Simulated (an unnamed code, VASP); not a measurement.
# Pt (monovacancy in Pt): VASP beside the unnamed code, part 2 of 2

Wanted: the spread between two codes on one cell, functional and k mesh. Of the first pair: The structure shown is the start of the unnamed-code relaxation below; VASP solves that cell, so the two are compared at the walk's first step.

VASP 6.6.1 and the unnamed code.

So far. Step 3 (VASP: single point, PBE, start cell, pair 1): The run ends at a pressure of 7.91 GPa, with forces up to 0.83 eV/Å.

### 6. VASP: single point, PBE, relaxed atoms in a fixed cell, pair 2

Level of this step: PBE; plane waves and PAW (Pt) (VASP).

The same cell, functional, mesh and smearing now go to VASP, with its own data sets.

The input, INCAR:

```
SYSTEM = Pt
PREC = Accurate
ENCUT = 400
EDIFF = 1E-06
NELM = 120
ISMEAR = 1
SIGMA = 0.1
LREAL = Auto
ALGO = Normal
GGA = PE
NBANDS = 368
LASPH = .TRUE.
LORBIT = 11
LWAVE = .FALSE.
LCHARG = .FALSE.
ISIF = 2
GGA_COMPAT = .FALSE.
KPAR = 4
```

The input, POSCAR:

```
Pt
1.0
    0.0000000000      7.8436000000      7.8436000000
    7.8436000000      0.0000000000      7.8436000000
    7.8436000000      7.8436000000      0.0000000000
Pt
63
Direct
    0.0000000000      0.0000000000      0.0000000000
    0.0000000000      0.0000000000      0.2505271050
    0.0000000000      0.0000000000      0.5000000000
    0.0000000000      0.0000000000      0.7494728950
    0.0000000000      0.2505271050      0.0000000000
    0.9979275183      0.2509953866      0.2509953866
    0.9979275183      0.2509953866      0.5000817084
    0.0000000000      0.2505271050      0.7494728950
    0.0000000000      0.5000000000      0.0000000000
    0.9979275183      0.5000817084      0.2509953866
    0.0000000000      0.5000000000      0.5000000000
    0.0020724817      0.4999182916      0.7490046134
    0.0000000000      0.7494728950      0.0000000000
    0.0000000000      0.7494728950      0.2505271050
    0.0020724817      0.7490046134      0.4999182916
    0.0020724817      0.7490046134      0.7490046134
    0.2505271050      0.0000000000      0.0000000000
    0.2509953866      0.9979275183      0.2509953866
    0.2509953866      0.9979275183      0.5000817084
    0.2505271050      0.0000000000      0.7494728950
    0.2509953866      0.2509953866      0.9979275183
    0.2500000000      0.2500000000      0.2500000000
    0.2509953866      0.2509953866      0.5000817084
    0.2506166409      0.2506166409      0.7493833591
    0.2509953866      0.5000817084      0.9979275183
    0.2509953866      0.5000817084      0.2509953866
    0.2570899235      0.5000000000      0.5000000000
    0.2570899235      0.5000000000      0.7429100765
    0.2505271050      0.7494728950      0.0000000000
    0.2506166409      0.7493833591      0.2506166409
    0.2570899235      0.7429100765      0.5000000000
    0.2506166409      0.7493833591      0.7493833591
    0.5000000000      0.0000000000      0.0000000000
    0.5000817084      0.9979275183      0.2509953866
    0.5000000000      0.0000000000      0.5000000000
    0.4999182916      0.0020724817      0.7490046134
    0.5000817084      0.2509953866      0.9979275183
    0.5000817084      0.2509953866      0.2509953866
    0.5000000000      0.2570899235      0.5000000000
    0.5000000000      0.2570899235      0.7429100765
    0.5000000000      0.5000000000      0.0000000000
    0.5000000000      0.5000000000      0.2570899235
    0.5000000000      0.5000000000      0.7429100765
    0.4999182916      0.7490046134      0.0020724817
    0.5000000000      0.7429100765      0.2570899235
    0.5000000000      0.7429100765      0.5000000000
    0.4999182916      0.7490046134      0.7490046134
    0.7494728950      0.0000000000      0.0000000000
    0.7494728950      0.0000000000      0.2505271050
    0.7490046134      0.0020724817      0.4999182916
    0.7490046134      0.0020724817      0.7490046134
    0.7494728950      0.2505271050      0.0000000000
    0.7493833591      0.2506166409      0.2506166409
    0.7429100765      0.2570899235      0.5000000000
    0.7493833591      0.2506166409      0.7493833591
    0.7490046134      0.4999182916      0.0020724817
    0.7429100765      0.5000000000      0.2570899235
    0.7429100765      0.5000000000      0.5000000000
    0.7490046134      0.4999182916      0.7490046134
    0.7490046134      0.7490046134      0.0020724817
    0.7493833591      0.7493833591      0.2506166409
    0.7490046134      0.7490046134      0.4999182916
    0.7500000000      0.7500000000      0.7500000000
```

The input, KPOINTS:

```
Automatic mesh
0
Gamma
3 3 3
0 0 0
```

PAW data sets: Pt (PBE family, release 64).

Started as:

```
mpirun -np 8 vasp_std
```

Log:

```text
[banner, memory and clock lines left out]
running    8 mpi-ranks, on    1 nodes
[...]
[... a notice as in an earlier step ...]

 LDA part: xc-table for (Slater+PW92), standard interpolation
 POSCAR, INCAR and KPOINTS ok, starting setup
[...]
entering main loop
       N       E                     dE             d eps       ncg     rms          rms(c)
DAV:   1     0.370212523668E+04    0.37021E+04   -0.27422E+05  2944   0.134E+03
DAV:   2    -0.202138485174E+03   -0.39043E+04   -0.37139E+04  3144   0.326E+02
DAV:   3    -0.400260172292E+03   -0.19812E+03   -0.17800E+03  3416   0.636E+01
DAV:   4    -0.406772896918E+03   -0.65127E+01   -0.63610E+01  3440   0.109E+01
[...]
DAV:  18    -0.383086131424E+03    0.90496E-05   -0.34183E-05  3248   0.169E-02    0.419E-02
DAV:  19    -0.383086128223E+03    0.32011E-05   -0.21481E-05  3144   0.137E-02    0.208E-02
DAV:  20    -0.383086127650E+03    0.57331E-06   -0.45955E-06  2640   0.588E-03
   1 F= -.38308613E+03 E0= -.38306538E+03  d E =-.622509E-01
```

Parts of OUTCAR (step 6):

```text
  Total       44.8192949     44.8192949     44.8192949     -0.0000000      0.0000000     -0.0000000
  in kB       74.4045155     74.4045155     74.4045155     -0.0000000      0.0000000     -0.0000000
  external PRESSURE =      74.4045155 kB  Pullay stress =       0.0000000 kB

 POSITION                                       TOTAL-FORCE (eV/Angst)
 -----------------------------------------------------------------------------------
      0.00000      0.00000      0.00000         0.000000      0.000000      0.000000
      1.96503      1.96503      0.00000        -0.000521     -0.000521      0.000000
      3.92180      3.92180      0.00000         0.000000      0.000000      0.000000
      5.87857      5.87857      0.00000         0.000521      0.000521      0.000000
      1.96503      0.00000      1.96503        -0.000521      0.000000     -0.000521
      3.93741      9.79605      9.79605        -0.001535     -0.000008     -0.000008
      5.89115     11.74979      9.79605         0.000008      0.001535     -0.000008
      7.84360      5.87857      1.96503         0.000000      0.000521     -0.000521
      3.92180      0.00000      3.92180         0.000000      0.000000      0.000000
      5.89115      9.79605     11.74979         0.000008     -0.000008      0.001535
      7.84360      3.92180      3.92180         0.000000      0.000000      0.000000
      9.79605      5.89115      3.93741        -0.000008      0.000008     -0.001535
      5.87857      0.00000      5.87857         0.000521      0.000000      0.000521
      7.84360      1.96503      5.87857         0.000000     -0.000521      0.000521
[...]
-----------------------------------------------------------------------------------
    total drift:                               -0.000000     -0.000000      0.000000

  FREE ENERGIE OF THE ION-ELECTRON SYSTEM (eV)
  ---------------------------------------------------
  free  energy   TOTEN  =      -383.0861276497 eV

  energy  without entropy=     -383.0238767391  energy(sigma->0) =     -383.06537735

[... 1 part as in an earlier step ...]
```

The run ends at a pressure of 7.44 GPa, with forces up to 0.0039 eV/Å.

### 7. Differences

What differs besides the data sets and the points named for the pairs above, as far as they apply: the data sets hold 1134 valence electrons in the unnamed code (on its default PAW (the set named soft_2) files) and 630 in VASP. Total energies have different zeros and are not compared.

VASP's last cycles still show a density residual of 2e-03, so its state may not be settled.

### 8. Results

| Quantity | Value |
| --- | --- |
| r.m.s. force difference (single point, PBE, start cell, pair 1) | 1.4 % of the r.m.s. force |
| r.m.s. force difference (single point, PBE, relaxed atoms in a fixed cell, pair 2) | 0.93 meV/Å |

In words: The r.m.s. force difference is 1.4 % of the r.m.s. force (single point, PBE, start cell, pair 1), within the 3 % picked in this series as the mark of a large difference. The data sets hold unlike numbers of valence electrons (1134 in the unnamed code and 630 in VASP), so part of the differences may come from the potentials. How closely two codes agree says nothing of how well the functional describes the real material.

[Lines on the potential files, build, host, timing and source positions are cut from VASP's logs without a mark.]

[Logs are printed without paths, hosts, clocks, repeated set-up lines and the standing remarks that a program may print on its own settings, such as how far it seeks lower states.]

[Hosts, paths, dates, database ids (printed as entryN), source tags and the programs' standing remarks are cut or masked in the printed files.]

[VASP runs that did not converge can be left out without a line of their own.]
